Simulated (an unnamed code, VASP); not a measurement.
# Cross-check of TaC between VASP and the unnamed code

Aim: how closely do two programs agree when they are given the same cell, functional and k mesh? The cell is taken from a series of runs on this material, whose earlier steps may have relaxed, scaled, displaced or heated it; both programs get it as it stands.

Method: plane waves, with VASP 6.6.1 beside it; LDA, in the unnamed code.

### 1. Starting point

Symmetry: Immm, No. 71, orthorhombic system. The conventional cell has a = 3.027 Å, b = 3.161 Å, c = 4.424 Å, α = 90.00°, β = 90.00°, γ = 90.00°. Nearest to C lie 6 Ta at 2.19 to 2.21 Å. Nearest to Ta lie 6 C at 2.19 to 2.21 Å. Farther neighbours are not listed.

### 2. The unnamed code: zone-centre phonons, LDA

The unnamed code runs on its PAW soft_1 files.

Second derivatives magnify differences that forces hide, and they need a tight electronic threshold.

Input file input.yaml:

```yaml
crystal:
  lattice:
    - [-0.0473992745, 2.1880771246, 2.2117730037]
    - [2.1880771246, -0.0473992745, 2.2117730037]
    - [2.1406778501, 2.1406778501, 0.0]
  atoms:
    - { symbol: C, position: [0.5, 0.5, 0.5] }
    - { symbol: Ta, position: [0.0, 0.0, 0.0] }
kpoints:
  mp_grid: { grid: [16, 16, 16] }
hamiltonian:
  xc: lda
  pseudopotentials: { kind: paw, paw: { folder: soft_1 }, xc_functional: pbe }
scf:
  occupations: { method: methfessel_paxton, width: 0.2 }
output:
  eigenvalues: true
phonons:
  method: dfpt
```

On the command line:

```bash
dft run input.yaml --threads 4 --pin off --max-ram 10240MiB --backend cpu --events-out ev --progress --plain --runs-dir out
```

Numbers of over 12 decimals in the logs are rounded to 6 here.

Output:

```text
zone centre: on kpoints.mp_grid the ground state, and the responses unless they are solved on pairs of k-points, stand on 1098 of the mesh's 4096 k-points, reduced under 4 symmetry operations, with k and −k counted as one. Each operation leaves every solved displacement unchanged or reverses it
Engine: dft, aarch64-unknown-linux-gnu
Pseudopotentials: kind: paw
Pseudopotential: C, paw, valence charge 4, recommended cutoff 420 eV (normal), soft_1/C.paw
Pseudopotential: Ta, paw, valence charge 13, recommended cutoff 420 eV (normal), soft_1/Ta.paw
Functional definition: SPW92
  exchange = slater_x
  correlation = pw_c
Crystal: 2 atoms, lattice volume = 21.169 Å³
Basis set: ecut = 420 eV, 407 PW (Γ), exchange–correlation on 48×48×48 points (8 copies of the dense FFT grid, shifted against one another)
Bands: 13, of which v1, the nominal top of the filled ones, is band 9 counted from 1 (8 counted from 0)
Symmetry: 8 space group operations
k-points: 1098 of 4096 (irreducible under 4 space group operations)
Non-local potential: C, projectors of the file, l = 0: 2, l = 1: 2, l = 2: 1
Non-local potential: Ta, projectors of the file, l = 0: 3, l = 1: 2, l = 2: 2, l = 3: 1
PAW form: soft (Blöchl's): semilocal exchange-correlation on the pseudo side does not see the compensation charge
PAW frozen core: C, regenerated for the run's functional, and the local potential with it (the file was generated under x = pbe(κ = 0.804, μ = 0.219515), c = pbe(β = 0.066725))
PAW frozen core: Ta, regenerated for the run's functional, and the local potential with it (the file was generated under x = pbe(κ = 0.804, μ = 0.219515), c = pbe(β = 0.066725))
PAW one-centre angular grid: C, 110 points (default); XC on 64 Gauss nodes
PAW one-centre angular grid: Ta, 590 points (default); XC on 64 Gauss nodes
Initial density: superposition of atomic densities (chi_scale 0.1, normalization cell, long waves kept (reshape's long-wave potential 0.00 eV rms))
Initial wavefunctions: pseudopotential atomic-orbital guess
Functional: x = slater, c = lda
SCF iter   1: F=—  HF=-9928.626979 eV  |F-HF|=—  |Δ(HF+E_count)|=         —  Δρ=1.11e-1  dr2=3.57e0  ethr=3.10e-3  ⟨swp⟩=5.0  Hψ=154256  notcnv=0  defer=2
automatic band count: the SCF goes on with 17 bands, as 13 were too few: they end inside the smearing window of the response
preconditioner: auto → none  [metal: Δε(μ)=0.004 eV  Ē_g=15.685 eV  σ=0.200 eV  W_gap=0.02  n_scr=8 (ndim 8)  ℏωp=24.2 eV  f_vac=0.000  D(μ)=0.62/eV (n_scr^D=0)  sad-step TF]
SCF iter   2: F=—  HF=-9928.219870 eV  |F-HF|=—  |Δ(HF+E_count)|=   4.07e-1  S|Δr|=    0.00e0  Δρ=8.21e-2  dr2=1.97e0  ethr=3.10e-3  ⟨swp⟩=1.8  Hψ=28956  notcnv=0  defer=1058
SCF iter   3: F=—  HF=-9927.720650 eV  |F-HF|=—  |Δ(HF+E_count)|=   4.99e-1  S|Δr|=    0.00e0  Δρ=1.77e-2  dr2=8.70e-2  ethr=3.10e-3  ⟨swp⟩=2.1  Hψ=26225  notcnv=0  defer=1058
SCF iter   4: F=—  HF=-9927.698089 eV  |F-HF|=—  |Δ(HF+E_count)|=   2.26e-2  S|Δr|=    0.00e0  Δρ=8.49e-4  dr2=6.14e-5  ethr=5.12e-4  ⟨swp⟩=1.1  Hψ=27077  notcnv=0  defer=2863
SCF iter   5: F=—  HF=-9927.698163 eV  |F-HF|=—  |Δ(HF+E_count)|=   7.44e-5  S|Δr|=    0.00e0  Δρ=1.13e-4  dr2=1.15e-6  ethr=3.61e-7  ⟨swp⟩=2.1  Hψ=21506  notcnv=0  defer=2887
SCF iter   6: F=—  HF=-9927.698163 eV  |F-HF|=—  |Δ(HF+E_count)|=   1.05e-8  S|Δr|=    0.00e0  Δρ=1.61e-5  dr2=3.56e-8  ethr=6.76e-9  ⟨swp⟩=2.5  Hψ=23772  notcnv=0  defer=2978
SCF iter   7: F=—  HF=-9927.698163 eV  |F-HF|=—  |Δ(HF+E_count)|=   5.65e-9  S|Δr|=    0.00e0  Δρ=2.58e-6  dr2=8.82e-10  ethr=2.09e-10  ⟨swp⟩=2.0  Hψ=20785  notcnv=0  defer=2978
SCF iter   8: F=-9927.698163 eV  HF=-9927.698163 eV  |F-HF|=1.82e-12  |Δ(HF+E_count)|=  8.00e-11  S|Δr|=    0.00e0  Δρ=3.17e-7  dr2=7.68e-12  ethr=1.00e-12  ⟨swp⟩=9.8  Hψ=99344  notcnv=0
SCF 1 converged in 8 iterations: F = -9927.698163 eV  dr2 = 7.68e-12
  greatest PAW one-centre occupation: 0.999 electrons in one spin orbital (limit 2), on the Ta atom at site 1 (counted from 0), in its partial waves of l = 0
DFPT response loops at Γ: preconditioner auto → Kerker (q_TF=auto, 2.630 Å⁻¹) (partly filled bands, converged f_vac=0.000); β = 1.00, the filter's whole step (`scf.mixing.beta` (0.50) is not read by the response loops under this deck's `scf.mixing.preconditioner`; to damp them name `kerker` or `kerker_dos`, under which they read `scf.mixing.beta`, and type it under 1.00, their step now; both keys bind the ground state too); Broyden in place of MSR1
SCF converged after 8 iterations
Stability not checked: this state was not tested for a lower state beside it, because cold or Methfessel-Paxton smearing, or corrected tetrahedra, fill the levels in a way that the test cannot read (fill_not_monotonic; see scf.lower_state_search)
Free energy (F): -9927.698163 eV
Harris-Foulkes:  -9927.698163 eV  (|F-HF|=1.82e-12)
Internal energy: -9927.700174 eV  (E = F + TS)
E sigma→0 (E₀):  -9927.698666 eV
Entropy (-TS):   0.002011 eV (1.006 meV/atom)
Fermi energy:    20.488604 eV
Step filling:    the computed levels leave a gap of 0.0066 eV = 0.0 smearing widths at the electron count; against every level under it full and every level over it empty, smearing changes F+E_penalty+E_count by +0.618 meV and its σ→0 estimate by +0.115 meV
--- Per-component energies (eV) ---
  E_band       = -55.533614
  E_kinetic    = 484.088277
  E_local      = -525.669375  (includes V_loc(G=0)·N_el)
  E_nonlocal   = 18.931193
  E_hartree    = 189.214041
  E_xc         = -367.690457
  E_vxc        = -295.008564  (∫ρ·V_xc dr)
  E_paw        = -8150.426501  (= ΣΔE_a)
  E_vpaw       = -116.303353  (= ΣTr[D̂ρ^β])
  E_aug_tail   = 0.000116  (compensation charges beyond the density's cutoff)
  E_ewald      = -1576.469299
  E_core_change = 0.321830  (= ΣΔE_core)
  E_smearing   = 0.002011  (= −TS)
  E_closure    = 0.000000  (closes the sum)
  Σ components = -9927.698163   (vs F -9927.698163, Δ=0.00e0)
--- Band table (eV; the first three rows and the last of 1098) ---
  k-point 0: bands = [... 5 lower, 18.7742, 18.9277, 19.4622, 19.8838, 19.9637, 20.2246, 21.1310, 21.2967, ... 4 higher]
  k-point 1: bands = [... 5 lower, 18.6026, 18.6189, 18.9287, 19.4240, 19.5926, 20.4955, 22.0498, 22.1619, ... 4 higher]
  k-point 2: bands = [... 5 lower, 17.6211, 17.7612, 18.0018, 19.5155, 19.7526, 20.8761, 23.4621, 23.6030, ... 4 higher]
  k-point 1097: bands = [... 5 lower, 15.7039, 15.8796, 18.5977, 19.0982, 23.2954, 24.8422, 24.8447, 27.7512, ... 4 higher]
--- Phonons (Γ-DFPT): 4 representative perturbations + reference, on 1098 of 4096 k-points (Σ response iterations 12) ---
  k mesh reduced under 4 symmetry operations, with k and −k counted as one. Each operation leaves every solved displacement unchanged or reverses it
  ASR residual: 8.590e-5 → 0.000e0 eV/Å²; symmetrization residual: 8.560e-7 eV/Å²
  ASR residual per site (eV/Å²): 3.93e-5 8.59e-5
  Γ frequencies (cm⁻¹): 0.00 0.00 0.00 561.21 598.99 606.86
  non-analytic LO–TO correction: not included (Born effective charges unavailable; polar crystals: no LO–TO splitting at Γ)
```

Elapsed: 36 s, on 4 threads of Arm Neoverse V1, shared host; peak memory 1.2 GiB.

The column dr2 measures how far the density is from self-consistency, as an energy; F and HF (Harris–Foulkes) agree once it is small.

[end of part 1 of 2]

[Lines on the potential files, build, host, timing and source positions are cut from VASP's logs without a mark.]

[Logs are printed without paths, hosts, clocks, repeated set-up lines and the standing remarks that a program may print on its own settings, such as how far it seeks lower states.]

[Hosts, paths, dates, database ids (printed as entryN), source tags and the programs' standing remarks are cut or masked in the printed files.]

[VASP runs that did not converge can be left out without a line of their own.]
